In the B20 structure of FeSi, space group $P2_13$, four iron and four silicon atoms share a cubic cell, all of them on threefold axes. Each iron atom has seven silicon neighbours, one close, three slightly farther away and three farther still, with six iron atoms beyond them. Iron 3d states mix with one another and with silicon p states, and this mixing opens a narrow gap in what would otherwise be a metal. Symmetry leaves the cell edge and one coordinate per element to be found.

For the cell edge an experienced practitioner would go straight to PBEsol. LDA usually binds too tightly, PBE usually leaves lattices somewhat too long, and PBEsol was built to fall between them at similar cost. A meta-GGA such as r2SCAN might describe the mixed bonding better, for more computing time. Hybrids cost far more and are doubtful for itinerant d electrons. With eight atoms, a PBEsol relaxation takes minutes. A PBE relaxation with a coarse mesh and a low cutoff shows how much the choice matters.

The gap needs its own plan. LDA and PBE normally give gaps that are too small, while r2SCAN and TB-mBJ normally widen them. All four were applied at the PBEsol cell.

The measured values come from "Observation of transition from semiconducting to metallic ground state in high-quality single crystalline FeSi" (2018, arXiv:1804.02036).

| quantity, as the paper describes it | measured | unit | conditions | method | source |
| --- | --- | --- | --- | --- | --- |
| a: cubic lattice parameter a | 4.4860 ± 0.0005 | Å | room temperature | single-crystal X-ray diffraction; single crystal grown in Sn flux | this paper |
| gap: transport activation gap from ln(rho) vs 1/T, 67-152 K | 0.0571 (printed as 57.1 meV) | eV | – | electrical resistivity, activated fit; Sn-flux single crystal, current along [111] | this paper |

The refinement found no vacancies, and the usual cell edge, recalled as about 4.49 Å, agrees with this one. The gap is less direct, being the slope of $\ln\rho$ against $1/T$. Earlier work cited in the paper gives 50–60 meV, but the crystals measured in this paper also show a second linear range, at 30–54 K, with only 35 meV.

The calculations used VASP 6.6.1. The first run shown is the LDA band calculation. Its cell is the result of the PBEsol relaxation that follows it, and `KPOINTS_OPT` adds a path through the symmetry points to the regular mesh.

Input:

```
=== INCAR ===
SYSTEM = FeSi
  PREC = Accurate
  ENCUT = 520
  EDIFF = 1E-6
  ISMEAR = 0
  SIGMA = 0.03
  LREAL = .False.
  LASPH = .True.
  NELM = 80
  ALGO = Fast
  ISIF = 2
  LWAVE = .False.
  LCHARG = .False.
  LMAXMIX = 4
  NBANDS = 34
  KPAR = 2
=== KPOINTS ===
Automatic mesh
0
Gamma
  8 8 8
  0 0 0
=== KPOINTS_OPT ===
explicit points
128
Reciprocal
 0.0000000000  0.0000000000  0.0000000000 1
 0.0000000000  0.0555555556  0.0000000000 1
 0.0000000000  0.1111111111  0.0000000000 1
 0.0000000000  0.1666666667  0.0000000000 1
 0.0000000000  0.2222222222  0.0000000000 1
 0.0000000000  0.2777777778  0.0000000000 1
[...]
=== POSCAR ===
FeSi
1.0
    4.4062665076      0.0000000000      0.0000000000
   -0.0000000000      4.4062665076      0.0000000000
    0.0000000000     -0.0000000000      4.4062665076
  Fe              Si
     4     4
Direct
     0.1372158926830286    0.1372158926830286    0.1372158926830286
     0.3627841073169713    0.8627841073169714    0.6372158926830286
     0.6372158926830286    0.3627841073169713    0.8627841073169714
     0.8627841073169714    0.6372158926830286    0.3627841073169713
     0.8410393182158028    0.8410393182158028    0.8410393182158028
     0.6589606817841972    0.1589606817841972    0.3410393182158027
     0.3410393182158027    0.6589606817841972    0.1589606817841972
     0.1589606817841972    0.3410393182158027    0.6589606817841972
=== PAW datasets ===
Fe Si (LDA set)
[the cell comes from an earlier relaxation]
```

Run as:

```
mpirun -np 2 vasp_std > vasp.out
```

Printed output ([...] marks what is left out):

```
--- OSZICAR ---
N       E                     dE             d eps       ncg     rms          rms(c)
[...]
RMM:  20    -0.665203544997E+02    0.92703E-05   -0.14068E-05  3554   0.318E-02    0.114E-02
RMM:  21    -0.665203540118E+02    0.48793E-06   -0.21198E-06  2137   0.850E-03
   1 F= -.66520354E+02 E0= -.66520330E+02  d E =-.472765E-04
--- OUTCAR ---
 The point group associated with its full space group is T   .
 Subroutine INISYM returns: Found 12 space group operations
 Found     45 irreducible k-points:
[...]
 Fermi energy:        10.0846215030
[...]
 val. band max:       10.0257082955   @ k =   0.2500   0.1250   0.1250
 cond. band min:      10.1453909033   @ k =   0.3750   0.1250   0.1250
 fundamental gap:      0.1196826078
[...]
[levels in eV at the symmetry points, from vasprun.xml: the highest filled | the lowest empty]
  Γ     9.7413   9.7413   9.9834   9.9834  |  10.6857  10.6857  10.6857
  M     8.9709   8.9709   9.6582   9.6582  |  10.6588  10.6588  11.3514
  R     9.3395   9.3395   9.3395   9.3395  |  10.4890  10.4890  10.4890
  X     9.6342   9.6342  10.0085  10.0085  |  10.1949  10.1949  11.7906
  valence top 10.0257, conduction bottom 10.1362 over the mesh and all further points
```

It took 89 s of wall time (2.8 min of CPU time) on 2 MPI ranks of Intel Xeon 6975P-C (Granite Rapids), shared host; peak memory 0.29 GiB.

The line `fundamental gap` covers the mesh alone and gives 0.120 eV. The path finds a lower conduction minimum, and the last line of the output then yields 0.11 eV. A shift of this size is a reminder that the true band extrema may lie slightly off all the points sampled. The levels at the symmetry points are sorted by energy and degeneracy; their orbital character was not projected.

In the relaxation, `GGA = PS` selects PBEsol and `ISIF = 3` frees both cell and atoms.

Input file:

```
=== INCAR ===
SYSTEM = FeSi
  PREC = Accurate
  ENCUT = 600
  EDIFF = 1E-7
  ISMEAR = 0
  SIGMA = 0.03
  LREAL = .False.
  LASPH = .True.
  NELM = 80
  ALGO = Normal
  ISIF = 3
  LWAVE = .False.
  LCHARG = .False.
  GGA = PS
  IBRION = 2
  NSW = 90
  EDIFFG = -0.005
  KPAR = 2
=== KPOINTS ===
Automatic mesh
0
Gamma
  8 8 8
  0 0 0
=== POSCAR ===
FeSi
1.0
    4.4066592025     -0.0000000000      0.0000000000
   -0.0000000000      4.4066592025     -0.0000000000
   -0.0000000000     -0.0000000000      4.4066592025
  Fe              Si
     4     4
Direct
     0.1371590912779576    0.1371590912779576    0.1371590912779576
     0.3628409087220423    0.8628409087220424    0.6371590912779576
     0.6371590912779576    0.3628409087220423    0.8628409087220424
     0.8628409087220424    0.6371590912779576    0.3628409087220423
     0.8410046053387746    0.8410046053387746    0.8410046053387746
     0.6589953946612254    0.1589953946612254    0.3410046053387745
     0.3410046053387745    0.6589953946612254    0.1589953946612254
     0.1589953946612254    0.3410046053387745    0.6589953946612254
=== PAW datasets ===
Fe Si (PBE set)
[the cell comes from an earlier relaxation]
```

Command:

```
mpirun -np 2 vasp_std > vasp.out
```

Output ([...] marks what is left out):

```
--- OSZICAR ---
   1 F= -.63821682E+02 E0= -.63821676E+02  d E =-.638217E+02
   2 F= -.63821696E+02 E0= -.63821690E+02  d E =-.139098E-04
   3 F= -.63821696E+02 E0= -.63821690E+02  d E =-.138849E-04
   4 F= -.63821690E+02 E0= -.63821683E+02  d E =0.613132E-05
   5 F= -.63821699E+02 E0= -.63821693E+02  d E =-.316632E-05
--- OUTCAR ---
 The point group associated with its full space group is T   .
 Subroutine INISYM returns: Found 12 space group operations
 Found     45 irreducible k-points:
[...]
  in kB       -0.0033666     -0.0033666     -0.0033666      0.0000000      0.0000000     -0.0000000
  external PRESSURE =      -0.0033666 kB  Pullay stress =       0.0000000 kB
[...]
 VOLUME and BASIS-vectors are now :
  energy-cutoff  :      600.00
  volume of cell :       85.55
      direct lattice vectors                 reciprocal lattice vectors
     4.406266508  0.000000000  0.000000000     0.226949504  0.000000000  0.000000000
    -0.000000000  4.406266508  0.000000000    -0.000000000  0.226949504  0.000000000
     0.000000000 -0.000000000  4.406266508     0.000000000  0.000000000  0.226949504
[...]
 POSITION                                       TOTAL-FORCE (eV/Angst)
      0.60461      0.60461      0.60461         0.001990      0.001990      0.001990
      1.59852      3.80166      2.80774        -0.001990     -0.001990      0.001990
      2.80774      1.59852      3.80166         0.001990     -0.001990     -0.001990
      3.80166      2.80774      1.59852        -0.001990      0.001990     -0.001990
      3.70584      3.70584      3.70584         0.000903      0.000903      0.000903
      2.90356      0.70042      1.50271        -0.000903     -0.000903      0.000903
      1.50271      2.90356      0.70042         0.000903     -0.000903     -0.000903
      0.70042      1.50271      2.90356        -0.000903      0.000903     -0.000903
[...]
  FREE ENERGIE OF THE ION-ELECTRON SYSTEM (eV)
  free  energy   TOTEN  =       -63.8216988522 eV
  energy  without entropy=      -63.8216866531  energy(sigma->0) =      -63.82169275
[...]
 reached required accuracy - stopping structural energy minimisation
[...]
```

The run used 86 s of wall time (2.5 min of CPU time) on 2 MPI ranks of Intel Xeon 6975P-C (Granite Rapids), shared host; peak memory 0.27 GiB.

The line `reached required accuracy` and the small remaining pressure show convergence. The cell edge is read from the final `direct lattice vectors`. This restart moved it by only 0.0004 Å.

The comparison sets PBEsol beside the coarse PBE check and lists the four gaps.

| quantity | level | computed | measured | computed − measured | CPU time in min (processor) |
| --- | --- | --- | --- | --- | --- |
| Lattice constant a (Å) | PBEsol | 4.406 | 4.4860 ± 0.0005 | −0.080 (−1.8 %) | – |
|  | PBE, coarse k mesh, 300 eV | 4.447 |  | −0.039 (−0.9 %) | – |
| Fundamental gap (measured by transport activation) (eV) | LDA at the PBEsol cell | 0.11 | 0.0571 | +0.053 (+93.5 %) | 2.8 (Xeon 6975P) |
|  | PBE at the PBEsol cell | 0.16 |  | +0.10 (+176.4 %) | 2.4 (Xeon 6975P) |
|  | r2SCAN at the PBEsol cell | 0.32 |  | +0.26 (+459.4 %) | 7.6 (Xeon 6975P) |
|  | TB-mBJ at the PBEsol cell | 0.37 |  | +0.31 (+539.6 %) | 4.4 (Xeon 6975P) |

All four gaps are too large, and the levels meant to widen gaps are the farthest off. The calculations hold the nuclei still. By a rough rule for compounds of heavier elements, not computed for FeSi, zero-point motion lowers the gap by 0.02 to 0.1 eV, and warming to room temperature by a further 0.05 to 0.1 eV. The second term hardly enters an activation fit: a gap that shrinks in proportion to $T$ changes the prefactor and not the slope, so the fit returns roughly the gap of the cold crystal. Even the whole allowance leaves r2SCAN and TB-mBJ above 57 meV. LDA can be brought down to it well within the zero-point range and PBE only at its upper end, which is too rough a basis for separating them.

The meaning of the activation energy matters too, and the paper does not write out the formula it fitted. If the exponent is $\Delta/2k_BT$, the gap is 57 meV. If it is $\Delta/k_BT$, an intrinsic semiconductor would have a gap of 0.114 eV. The bare LDA value would then match, though vibrations would pull it below. PBE would remain compatible, r2SCAN would come close only if the whole warming term were counted as well, and TB-mBJ would still be too high. The optical gap, recalled as 0.06 to 0.07 eV, favours the first reading.

Two other simplifications probably act in the same direction. The PBEsol cell has 5.2 % less volume than the measured one, but compression seems to widen this gap only a little. On the same 8×8×8 mesh, PBE gives 0.160 eV at its own, larger cell and 0.161 eV at the PBEsol cell, while LDA gives 0.127 eV at its own, smaller cell and 0.120 eV at the PBEsol cell. The slightly smaller PBE+D3(BJ) cell gives 0.158 eV, so for PBE even the sign is unsure. For the full 5.2 % this suggests about 0.02 eV at most. Spin-orbit coupling, also left out, can split iron d bands by some hundredths of an eV. Band runs at the measured cell, with and without this coupling, would size both effects. Even together, on top of the full vibrational allowance, they would probably leave r2SCAN above 57 meV, and TB-mBJ farther above it.

A stronger candidate is electronic correlation beyond a static potential, which narrows d bands and the gap between them. The paper likens FeSi to Kondo insulators and cites reports of a gap that opens on cooling. Both fit this explanation, but none of the runs here tests it. Hybrid gaps were planned but did not finish in time. They would need their own mesh test, because unscreened exchange converges slowly and a semilocal check does not bound its error.

For the cell edge, the remaining levels complete the picture.

| quantity | level | computed | measured | computed − measured |
| --- | --- | --- | --- | --- |
| Lattice constant a (Å) | LDA | 4.373 | 4.4860 ± 0.0005 | −0.113 (−2.5 %) |
|  | PBE | 4.448 |  | −0.038 (−0.8 %) |
|  | PBE+D3(BJ) | 4.402 |  | −0.084 (−1.9 %) |

PBEsol did not earn its place here. It is 1.8 % short, while PBE is 0.8 % short with the full settings and 0.9 % short with the coarse ones. The two PBE values differ by 0.001 Å, so the gain over PBEsol comes from the functional and not from the mesh or cutoff. The coarse PBE relaxations took 70 s of CPU time in all, with a 4×4×4 mesh and 300 eV; the PBEsol chain took about 9 min on a different processor, with 8×8×8 and 600 eV. Adding D3(BJ) to PBE shortens the cell to about the PBEsol value, and LDA is shorter still.

Thermal expansion and zero-point motion, roughly 0.1 to 0.5 % together (a recalled range), explain part of each miss but do not remove any of them. That PBE also falls short goes against its general tendency to give long lattices, though this is known among 3d metals such as iron. It may point to a shared omission. The runs are not spin-polarised, which suits the nonmagnetic ground state. The measured susceptibility, however, rises above 100 K, and fluctuating moments on iron could push the room-temperature lattice outward. This is a conjecture; a relaxation that includes such fluctuations, for instance with dynamical mean-field theory, would test it. Relaxations with AM05, RPBE and r2SCAN were also planned but did not finish in time, but the band runs give a hint for r2SCAN. At the PBEsol cell its pressure is −0.28 GPa, against +6.9 GPa for PBE and −5.6 GPa for LDA, so a nonmagnetic r2SCAN relaxation would probably end close to the PBEsol value and not improve on PBE.
